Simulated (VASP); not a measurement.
# Shielding tensors and field gradients of NaCl, part 2 of 2

What are the shielding tensors of NaCl? The cell is of the CsCl type, one of the forms listed for this formula. The start is a cell from a database of measured crystal structures.

VASP 6.6.1, plane waves and PAW; the level of theory is named at each step.

So far. Step 2 (Ground state): The cell has a gap of 4.63 eV on this mesh and a pressure of +54.7 GPa, which holds the misfit of the given cell and coordinates with this functional, and any error of cutoff, mesh and data sets.

## (3) Shielding tensors

This step: chemical shifts by linear response (GIPAW), LDA; plane waves and PAW (Cl, Na_pv) (VASP 6.6.1).

LCHIMAG computes the induced currents by linear response. It needs tightly converged orbitals and a cutoff well above the default; LEFG adds the field gradients at no cost.

File INCAR:

```
SYSTEM = NaCl
PREC = Accurate
ENCUT = 370
EDIFF = 1E-09
NELM = 100
ISMEAR = 0
SIGMA = 0.01
LREAL = .FALSE.
ALGO = Normal
GGA = CA
NBANDS = 13
LWAVE = .FALSE.
LCHARG = .FALSE.
KPAR = 4
LCHIMAG = .TRUE.
LEFG = .TRUE.
DQ = 0.001
ICHIBARE = 1
LNMR_SYM_RED = .TRUE.
```

File POSCAR:

```
NaCl
1.0
    2.8600000000      0.0000000000      0.0000000000
    0.0000000000      2.8600000000      0.0000000000
    0.0000000000      0.0000000000      2.8600000000
Cl Na
1 1
Direct
    0.5000000000      0.5000000000      0.5000000000
    0.0000000000      0.0000000000      0.0000000000
```

File KPOINTS:

```
Automatic mesh
0
Gamma
8 8 8
0 0 0
```

The projector-augmented-wave data sets are Cl and Na_pv (LDA family, release 64).

Run with:

```console
mpirun -np 4 vasp_std
```

What it wrote:

```text
[banner, memory and clock lines left out]
running    4 mpi-ranks, on    1 nodes
 distrk:  each k-point on    1 cores,    4 groups
 distr:  one band on    1 cores,    1 groups

 POSCAR found type information on POSCAR ClNa
 POSCAR found :  2 types and       2 ions
 LDA part: xc-table for (Slater(with rela. corr.)+CA(PZ))
 , standard interpolation
 POSCAR, INCAR and KPOINTS ok, starting setup
 FFT: planning ... GRIDC
 FFT: planning ... GRID_SOFT
 FFT: planning ... GRID
 WAVECAR not read
 entering main loop
       N       E                     dE             d eps       ncg     rms          rms(c)
DAV:   1     0.866166675848E+02    0.86617E+02   -0.61444E+03   933   0.101E+03
DAV:   2    -0.155780650987E+01   -0.88174E+02   -0.80920E+02  1033   0.268E+02
DAV:   3    -0.579803279122E+01   -0.42402E+01   -0.42205E+01  1115   0.592E+01
DAV:   4    -0.584243702465E+01   -0.44404E-01   -0.44396E-01  1016   0.628E+00
DAV:   5    -0.584305209661E+01   -0.61507E-03   -0.61506E-03  1120   0.731E-01    0.587E+00
DAV:   6    -0.558432382632E+01    0.25873E+00   -0.24007E-01  1236   0.642E+00    0.396E+00
DAV:   7    -0.553102875424E+01    0.53295E-01   -0.11321E-01  1232   0.362E+00    0.176E+00
DAV:   8    -0.552753496924E+01    0.34938E-02   -0.10044E-02  1020   0.110E+00    0.212E-01
DAV:   9    -0.552743079239E+01    0.10418E-03   -0.26412E-04  1124   0.292E-01    0.504E-02
DAV:  10    -0.552742820479E+01    0.25876E-05   -0.27772E-05  1202   0.110E-01    0.881E-03
DAV:  11    -0.552742804974E+01    0.15505E-06   -0.46159E-06  1094   0.290E-02    0.623E-03
DAV:  12    -0.552742799220E+01    0.57542E-07   -0.17811E-07  1020   0.409E-03    0.175E-03
DAV:  13    -0.552742798893E+01    0.32667E-08   -0.27515E-08  1075   0.111E-03    0.719E-04
DAV:  14    -0.552742798875E+01    0.18281E-09   -0.83462E-10   690   0.250E-04
ion   1
     0.0000000     0.0000000     0.0000000    -0.0000000    -0.0000000    -0.0000000
     0.0000382     0.0000000     0.0000000    -0.0000000    -0.0000000    -0.0000000
     0.0000526     0.0000000     0.0000000    -0.0000000    -0.0000000    -0.0000000
     0.0000724     0.0000000     0.0000000    -0.0000000    -0.0000000    -0.0000000
     0.0000997     0.0000000     0.0000000    -0.0000000    -0.0000000    -0.0000000

     0.0000000     0.0000000     0.0000000    -0.0000000    -0.0000000    -0.0000000
     0.0000382     0.0000000     0.0000000    -0.0000000    -0.0000000    -0.0000000
     0.0000526     0.0000000     0.0000000    -0.0000000    -0.0000000    -0.0000000
     0.0000724     0.0000000     0.0000000    -0.0000000    -0.0000000    -0.0000000
     0.0000997     0.0000000     0.0000000    -0.0000000    -0.0000000    -0.0000000

ion   2
     0.0000000    -0.0000000    -0.0000000     0.0000000    -0.0000000    -0.0000000
     0.0000330    -0.0000000    -0.0000000     0.0000000    -0.0000000    -0.0000000
     0.0000455    -0.0000000    -0.0000000     0.0000000    -0.0000000    -0.0000000
     0.0000627    -0.0000000    -0.0000000     0.0000000    -0.0000000    -0.0000000
     0.0000863    -0.0000000    -0.0000000     0.0000000    -0.0000000    -0.0000000

     0.0000000    -0.0000000    -0.0000000     0.0000000     0.0000000    -0.0000000
     0.0000330    -0.0000000    -0.0000000     0.0000000     0.0000000    -0.0000000
     0.0000455    -0.0000000    -0.0000000     0.0000000     0.0000000    -0.0000000
     0.0000627    -0.0000000    -0.0000000     0.0000000     0.0000000    -0.0000000
     0.0000863    -0.0000000    -0.0000000     0.0000000     0.0000000    -0.0000000

   1 F= -.55274280E+01 E0= -.55274280E+01  d E =-.689077E-20
DAV:   1    -0.948162436665E+02   -0.94816E+02    0.00000E+00     0   0.000E+00
DAV:   2    -0.948162436665E+02    0.00000E+00    0.00000E+00     0   0.000E+00
BDIR= 1  IDIR= 2  IQ= -1
DAV:   1    -0.189606137338E+03   -0.18961E+03   -0.82387E-03  1145   0.742E-01
DAV:   2    -0.189606194209E+03   -0.56871E-04   -0.56871E-04   980   0.176E-01
DAV:   3    -0.189606194582E+03   -0.37324E-06   -0.37324E-06  1158   0.190E-02
DAV:   4    -0.189606194589E+03   -0.65064E-08   -0.64576E-08  1005   0.198E-03
DAV:   5    -0.189606194589E+03   -0.12619E-09   -0.15505E-09  1027   0.332E-04
       N       E                     dE             d eps       ncg     rms
RMM:   1    -0.470336275205E+02   -0.47034E+02   -0.28828E+02  1624   0.848E+01
RMM:   2    -0.492144572427E+02   -0.21808E+01   -0.43277E+00  1701   0.168E+01
RMM:   3    -0.493035471653E+02   -0.89090E-01   -0.36901E-01  1794   0.504E+00
RMM:   4    -0.493079087484E+02   -0.43616E-02   -0.18202E-02  1817   0.940E-01
RMM:   5    -0.493080874453E+02   -0.17870E-03   -0.52907E-04  1809   0.142E-01
RMM:   6    -0.493080973133E+02   -0.98680E-05   -0.27913E-05  1813   0.310E-02
RMM:   7    -0.493080979700E+02   -0.65673E-06   -0.19704E-06  1762   0.738E-03
RMM:   8    -0.493080980364E+02   -0.66331E-07   -0.16150E-07  1690   0.202E-03
RMM:   9    -0.493080980421E+02   -0.57700E-08   -0.19553E-08  1507   0.532E-04
RMM:  10    -0.493080980430E+02   -0.85500E-09   -0.17523E-09  1281   0.166E-04
BDIR= 1  IDIR= 2  IQ=  0
DAV:   1    -0.189632497716E+03   -0.18963E+03   -0.81969E-11   540   0.938E-05
DAV:   2    -0.189632497716E+03   -0.42917E-10   -0.73510E-12   515   0.295E-05
       N       E                     dE             d eps       ncg     rms
RMM:   1    -0.470364354102E+02   -0.47036E+02   -0.28861E+02  1624   0.848E+01
RMM:   2    -0.492165492637E+02   -0.21801E+01   -0.43336E+00  1699   0.168E+01
RMM:   3    -0.493058218739E+02   -0.89273E-01   -0.36866E-01  1772   0.504E+00
RMM:   4    -0.493101762813E+02   -0.43544E-02   -0.18152E-02  1776   0.937E-01
RMM:   5    -0.493103547516E+02   -0.17847E-03   -0.52971E-04  1766   0.141E-01
RMM:   6    -0.493103646511E+02   -0.98996E-05   -0.27869E-05  1745   0.308E-02
RMM:   7    -0.493103653111E+02   -0.65993E-06   -0.19711E-06  1666   0.732E-03
RMM:   8    -0.493103653778E+02   -0.66696E-07   -0.16119E-07  1590   0.199E-03
RMM:   9    -0.493103653836E+02   -0.58290E-08   -0.19708E-08  1417   0.519E-04
RMM:  10    -0.493103653845E+02   -0.87222E-09   -0.17685E-09  1193   0.162E-04
BDIR= 1  IDIR= 2  IQ=  1
DAV:   1    -0.189658557738E+03   -0.18966E+03   -0.82507E-03  1145   0.742E-01
DAV:   2    -0.189658614708E+03   -0.56970E-04   -0.56970E-04   985   0.176E-01
DAV:   3    -0.189658615084E+03   -0.37605E-06   -0.37604E-06  1155   0.190E-02
DAV:   4    -0.189658615090E+03   -0.64955E-08   -0.65601E-08  1013   0.201E-03
DAV:   5    -0.189658615091E+03   -0.19446E-09   -0.15790E-09  1050   0.334E-04
       N       E                     dE             d eps       ncg     rms
RMM:   1    -0.470387379707E+02   -0.47039E+02   -0.28893E+02  1623   0.849E+01
[...]
DAV:   2    -0.189615891119E+03   -0.54662E-04   -0.54662E-04   985   0.177E-01
DAV:   3    -0.189615891548E+03   -0.42878E-06   -0.42878E-06  1161   0.204E-02
DAV:   4    -0.189615891555E+03   -0.71142E-08   -0.70977E-08  1000   0.211E-03
DAV:   5    -0.189615891555E+03   -0.14873E-09   -0.16445E-09   958   0.360E-04
       N       E                     dE             d eps       ncg     rms
RMM:   1    -0.379181050664E+02   -0.37918E+02   -0.23321E+02  1659   0.833E+01
RMM:   2    -0.398258318918E+02   -0.19077E+01   -0.40853E+00  1781   0.163E+01
RMM:   3    -0.399065916965E+02   -0.80760E-01   -0.36665E-01  1884   0.513E+00
RMM:   4    -0.399109937716E+02   -0.44021E-02   -0.18944E-02  1912   0.951E-01
RMM:   5    -0.399111506945E+02   -0.15692E-03   -0.41101E-04  1891   0.143E-01
RMM:   6    -0.399111572580E+02   -0.65635E-05   -0.23312E-05  1916   0.337E-02
RMM:   7    -0.399111577222E+02   -0.46427E-06   -0.15513E-06  1887   0.777E-03
RMM:   8    -0.399111577628E+02   -0.40533E-07   -0.12481E-07  1851   0.216E-03
RMM:   9    -0.399111577665E+02   -0.36870E-08   -0.12598E-08  1707   0.541E-04
RMM:  10    -0.399111577668E+02   -0.39184E-09   -0.98760E-10  1474   0.157E-04
BDIR= 3  IDIR= 1  IQ=  0
DAV:   1    -0.189632497716E+03   -0.18963E+03   -0.82265E-11   540   0.938E-05
DAV:   2    -0.189632497716E+03   -0.41950E-10   -0.75846E-12   515   0.295E-05
       N       E                     dE             d eps       ncg     rms
RMM:   1    -0.379319113077E+02   -0.37932E+02   -0.23336E+02  1659   0.833E+01
RMM:   2    -0.398301571649E+02   -0.18982E+01   -0.40821E+00  1774   0.163E+01
RMM:   3    -0.399108084228E+02   -0.80651E-01   -0.36628E-01  1852   0.513E+00
RMM:   4    -0.399151916213E+02   -0.43832E-02   -0.18915E-02  1876   0.949E-01
RMM:   5    -0.399153480175E+02   -0.15640E-03   -0.41137E-04  1856   0.143E-01
RMM:   6    -0.399153546290E+02   -0.66115E-05   -0.23310E-05  1842   0.335E-02
RMM:   7    -0.399153551048E+02   -0.47583E-06   -0.15821E-06  1810   0.773E-03
RMM:   8    -0.399153551467E+02   -0.41880E-07   -0.12602E-07  1776   0.213E-03
RMM:   9    -0.399153551503E+02   -0.36197E-08   -0.12115E-08  1640   0.536E-04
RMM:  10    -0.399153551508E+02   -0.43947E-09   -0.11269E-09  1407   0.160E-04
BDIR= 3  IDIR= 1  IQ=  1
DAV:   1    -0.189648712239E+03   -0.18965E+03   -0.87533E-03  1099   0.730E-01
DAV:   2    -0.189648767056E+03   -0.54818E-04   -0.54818E-04   990   0.177E-01
DAV:   3    -0.189648767490E+03   -0.43350E-06   -0.43345E-06  1161   0.204E-02
DAV:   4    -0.189648767497E+03   -0.71675E-08   -0.71950E-08   995   0.212E-03
DAV:   5    -0.189648767497E+03   -0.21646E-09   -0.16613E-09   953   0.361E-04
       N       E                     dE             d eps       ncg     rms
RMM:   1    -0.379361100750E+02   -0.37936E+02   -0.23341E+02  1659   0.834E+01
RMM:   2    -0.398339042684E+02   -0.18978E+01   -0.40869E+00  1782   0.164E+01
RMM:   3    -0.399144529937E+02   -0.80549E-01   -0.36464E-01  1882   0.514E+00
RMM:   4    -0.399190196531E+02   -0.45667E-02   -0.20512E-02  1909   0.980E-01
RMM:   5    -0.399191904883E+02   -0.17084E-03   -0.42967E-04  1888   0.146E-01
RMM:   6    -0.399191971750E+02   -0.66867E-05   -0.24228E-05  1913   0.340E-02
RMM:   7    -0.399191976614E+02   -0.48641E-06   -0.16428E-06  1885   0.794E-03
RMM:   8    -0.399191977040E+02   -0.42582E-07   -0.13070E-07  1848   0.220E-03
RMM:   9    -0.399191977076E+02   -0.36507E-08   -0.12259E-08  1702   0.550E-04
RMM:  10    -0.399191977081E+02   -0.43252E-09   -0.11050E-09  1473   0.162E-04
BDIR= 3  IDIR= 2  IQ= -1
DAV:   1    -0.189606137338E+03   -0.18961E+03   -0.82387E-03  1145   0.742E-01
DAV:   2    -0.189606194209E+03   -0.56871E-04   -0.56871E-04   980   0.176E-01
DAV:   3    -0.189606194582E+03   -0.37320E-06   -0.37324E-06  1158   0.190E-02
DAV:   4    -0.189606194588E+03   -0.64686E-08   -0.64577E-08  1005   0.198E-03
DAV:   5    -0.189606194589E+03   -0.21234E-09   -0.15524E-09  1027   0.332E-04
       N       E                     dE             d eps       ncg     rms
RMM:   1    -0.360301405771E+02   -0.36030E+02   -0.23305E+02  1613   0.816E+01
RMM:   2    -0.377696449022E+02   -0.17395E+01   -0.28223E+00  1757   0.152E+01
RMM:   3    -0.378307835481E+02   -0.61139E-01   -0.37465E-01  1854   0.497E+00
RMM:   4    -0.378350120858E+02   -0.42285E-02   -0.17520E-02  1902   0.878E-01
RMM:   5    -0.378351737535E+02   -0.16167E-03   -0.41997E-04  1864   0.132E-01
RMM:   6    -0.378351827070E+02   -0.89536E-05   -0.26642E-05  1907   0.324E-02
RMM:   7    -0.378351834856E+02   -0.77855E-06   -0.26382E-06  1854   0.756E-03
RMM:   8    -0.378351835849E+02   -0.99259E-07   -0.20784E-07  1817   0.208E-03
RMM:   9    -0.378351835953E+02   -0.10430E-07   -0.36132E-08  1667   0.545E-04
RMM:  10    -0.378351835969E+02   -0.15825E-08   -0.30054E-09  1365   0.163E-04
RMM:  11    -0.378351835971E+02   -0.18986E-09   -0.60810E-10  1101   0.638E-05
BDIR= 3  IDIR= 2  IQ=  0
DAV:   1    -0.189632497716E+03   -0.18963E+03   -0.82235E-11   540   0.938E-05
DAV:   2    -0.189632497716E+03    0.24869E-10   -0.78210E-12   515   0.295E-05
       N       E                     dE             d eps       ncg     rms
RMM:   1    -0.360569991549E+02   -0.36057E+02   -0.23324E+02  1611   0.816E+01
RMM:   2    -0.378007293846E+02   -0.17437E+01   -0.28298E+00  1754   0.152E+01
RMM:   3    -0.378620048714E+02   -0.61275E-01   -0.37466E-01  1811   0.497E+00
RMM:   4    -0.378662337192E+02   -0.42288E-02   -0.17522E-02  1858   0.879E-01
RMM:   5    -0.378663958724E+02   -0.16215E-03   -0.42116E-04  1811   0.132E-01
RMM:   6    -0.378664048845E+02   -0.90122E-05   -0.26628E-05  1817   0.322E-02
RMM:   7    -0.378664056878E+02   -0.80330E-06   -0.27418E-06  1764   0.767E-03
RMM:   8    -0.378664057930E+02   -0.10516E-06   -0.22037E-07  1692   0.209E-03
RMM:   9    -0.378664058042E+02   -0.11190E-07   -0.38306E-08  1538   0.542E-04
RMM:  10    -0.378664058059E+02   -0.17262E-08   -0.33670E-09  1273   0.167E-04
RMM:  11    -0.378664058061E+02   -0.21418E-09   -0.67726E-10  1031   0.658E-05
BDIR= 3  IDIR= 2  IQ=  1
DAV:   1    -0.189658557738E+03   -0.18966E+03   -0.82507E-03  1145   0.742E-01
DAV:   2    -0.189658614708E+03   -0.56970E-04   -0.56970E-04   985   0.176E-01
DAV:   3    -0.189658615084E+03   -0.37606E-06   -0.37604E-06  1155   0.190E-02
DAV:   4    -0.189658615090E+03   -0.65944E-08   -0.65602E-08  1013   0.201E-03
DAV:   5    -0.189658615091E+03   -0.88562E-10   -0.15797E-09  1050   0.334E-04
       N       E                     dE             d eps       ncg     rms
RMM:   1    -0.360836308294E+02   -0.36084E+02   -0.23344E+02  1612   0.817E+01
RMM:   2    -0.378317106105E+02   -0.17481E+01   -0.28379E+00  1759   0.153E+01
RMM:   3    -0.378928592757E+02   -0.61149E-01   -0.37268E-01  1848   0.497E+00
RMM:   4    -0.378972706852E+02   -0.44114E-02   -0.19122E-02  1900   0.909E-01
RMM:   5    -0.378974487183E+02   -0.17803E-03   -0.44562E-04  1864   0.136E-01
RMM:   6    -0.378974579690E+02   -0.92508E-05   -0.27895E-05  1898   0.326E-02
RMM:   7    -0.378974588041E+02   -0.83511E-06   -0.28472E-06  1856   0.782E-03
RMM:   8    -0.378974589146E+02   -0.11046E-06   -0.23742E-07  1811   0.213E-03
RMM:   9    -0.378974589267E+02   -0.12091E-07   -0.40900E-08  1667   0.558E-04
RMM:  10    -0.378974589286E+02   -0.18908E-08   -0.37807E-09  1367   0.169E-04
RMM:  11    -0.378974589288E+02   -0.24121E-09   -0.75084E-10  1112   0.666E-05
       N       E                     dE             d eps       ncg     rms
RLQ:   1    -0.723464016391E+00   -0.72346E+00   -0.43764E+01   936   0.683E+01
RLQ:   2    -0.727671693227E+00   -0.42077E-02   -0.13268E-02  1517   0.631E-01
RLQ:   3    -0.727832889294E+00   -0.16120E-03   -0.27851E-04  1500   0.118E-01
RLQ:   4    -0.727836744280E+00   -0.38550E-05   -0.16269E-05  1485   0.231E-02
RLQ:   5    -0.727836958333E+00   -0.21405E-06   -0.10198E-06  1457   0.558E-03
RLQ:   6    -0.727836975674E+00   -0.17341E-07   -0.81870E-08  1316   0.145E-03
RLQ:   7    -0.727836976873E+00   -0.11987E-08   -0.62864E-09  1140   0.380E-04
RLQ:   8    -0.727836976982E+00   -0.10920E-09   -0.48176E-10   949   0.117E-04
```

Wall time 33 s (4 MPI ranks of AMD EPYC 7R43, shared host); peak memory 0.46 GiB; 2.2 min of CPU time.

From OUTCAR (step 3):

```text
The static configuration has the point symmetry O_h .

 Found     35 irreducible k-points:

   k-points           NKPTS =     35   k-points in BZ     NKDIM =     35   number of bands    NBANDS=     13

   dimension x,y,z NGX =    18 NGY =   18 NGZ =   18
   dimension x,y,z NGXF=    36 NGYF=   36 NGZF=   36

   ENCUT  =  370.0 eV  27.19 Ry    5.21 a.u.   4.49  4.49  4.49*2*pi/ulx,y,z

   NELECT =      14.0000    total number of electrons

  Total        7.9180666      7.9180666      7.9180666     -0.0000000      0.0000000     -0.0000000
  in kB      542.2900443    542.2900443    542.2900443     -0.0000000      0.0000000     -0.0000000
  external PRESSURE =     542.2900443 kB  Pullay stress =       0.0000000 kB

  energy-cutoff  :      370.00
  volume of cell :       23.39
      direct lattice vectors                 reciprocal lattice vectors
     2.860000000  0.000000000  0.000000000     0.349650350  0.000000000  0.000000000
     0.000000000  2.860000000  0.000000000     0.000000000  0.349650350  0.000000000
     0.000000000  0.000000000  2.860000000     0.000000000  0.000000000  0.349650350

 POSITION                                       TOTAL-FORCE (eV/Angst)
 -----------------------------------------------------------------------------------
      1.43000      1.43000      1.43000         0.000000      0.000000      0.000000
      0.00000      0.00000      0.00000         0.000000      0.000000      0.000000
 -----------------------------------------------------------------------------------
    total drift:                                0.000000     -0.000000     -0.000000

 Electric field gradients after diagonalization (V/A^2)
 (convention: |V_zz| > |V_xx| > |V_yy|)
----------------------------------------------------------------------
 ion       V_xx      V_yy      V_zz     asymmetry (V_yy - V_xx)/ V_zz
----------------------------------------------------------------------
   1      -0.000    -0.000    -0.000      -0.044
   2      -0.000     0.000     0.000       0.271
----------------------------------------------------------------------

  ORBITAL MAGNETIC SUSCEPTIBILITY, excluding core contribution
 -------------------------------------------------------------
  Approximate magnetic susceptibility, pGv (10^-6 cm^3/mole)
     1        -15.172523          0.000000          0.000000
     2          0.000000        -15.172523         -0.000000
     3          0.000000         -0.000000        -15.172523
 -------------------------------------------------------------
  Approximate magnetic susceptibility, vGv (10^-6 cm^3/mole)
     1        -11.875014          0.000000         -0.000000
     2          0.000000        -11.875014          0.000000
     3          0.000000          0.000000        -11.875014

  CSA tensor (J. Mason, Solid State Nucl. Magn. Reson. 2, 285 (1993))
  for chemical shielding  (including the isotropic core contribution)

  BDIR labels direction of applied magnetic field (i.e. B0)
  For BDIR==1, B0 along x-axis, etc.
  Induced field listed along cartesian directions for each BDIR
 ------------------------------------------------------------------------------------------
                 EXCLUDING G=0 CONTRIBUTION              INCLUDING G=0 CONTRIBUTION
 ------------------------------------------------------------------------------------------
  ion  BDIR            X           Y           Z                X           Y           Z
          (   iso_shield        span        skew ) (   iso_shield        span        skew )
 ------------------------------------------------------------------------------------------
    1     1     541.3111      0.0000      0.0000         551.8872      0.0000      0.0000
          2      -0.0000    541.3111     -0.0000          -0.0000    551.8872     -0.0000
          3      -0.0000     -0.0000    541.3111          -0.0000     -0.0000    551.8872
          (     541.3111      0.0000      0.0000 ) (     551.8872      0.0000      0.0000 )

    2     1     490.0714      0.0000     -0.0000         500.6475      0.0000     -0.0000
          2       0.0000    490.0714      0.0000          -0.0000    500.6475      0.0000
          3       0.0000      0.0000    490.0714           0.0000      0.0000    500.6475
          (     490.0714      0.0000      0.0000 ) (     500.6475      0.0000      0.0000 )
 ------------------------------------------------------------------------------------------

[... 3 parts as in an earlier step ...]

[... 2 further parts left out ...]
```

This step gave:

```
free energy (TOTEN)            : -5.527 eV
Fermi energy                   : 6.710 eV
pressure                       : 54.23 GPa
gap on the k-mesh              : 4.037 eV
least direct gap on the k-mesh : 4.037 eV
```

Valence and core; the G = 0 term is that of a spherical sample. NMR shielding, by row:

```csv
atom,isotropic shielding (ppm),span (ppm),skew,isotropic shielding without the G = 0 term (ppm)
Cl1,551.9,0,-,541.3
Na2,500.6,0,-,490.1
```

Electric field gradients, by row:

```csv
atom,Vxx (V/Å²),Vyy (V/Å²),Vzz (V/Å²),asymmetry
Cl1,0,0,0,-
Na2,0,0,0,-
```

## (4) Summary of results

| Item | Value |
| --- | --- |
| Cl, isotropic shielding | 551.9 ppm |
| Na, isotropic shielding | 500.6 ppm |

What this shows: At LDA the isotropic shieldings are Cl 551.9 ppm; Na 500.6 ppm. In the first run all tensors are isotropic to 0.5 ppm, as the cubic site symmetry asks. In the undistorted cell the field gradients vanish by symmetry; what its table shows is numerical noise. Shifts were not obtained, since a shift is the shielding of a reference compound, computed alike, less these values. The G = 0 term is the part set by the sample's shape, taken here for a sphere. No finer mesh was run. The cell is of the CsCl type, one of the forms listed for this formula. The given cell is kept, although it stands at +54.2 GPa at LDA and ENCUT = 370 eV, which holds the mismatch of the given cell with this functional and any basis-set error. So large a force or stress means that the entry has faulty coordinates, or is a high-pressure phase, and the values can't be taken for those of the compound.

[Lines on the potential files, build, host, timing and source positions are cut from VASP's logs without a mark.]

[Logs are printed without paths, hosts, clocks, repeated set-up lines and the standing remarks that a program may print on its own settings, such as how far it seeks lower states.]

[Hosts, paths, dates, database ids (printed as entryN), source tags and the programs' standing remarks are cut or masked in the printed files.]
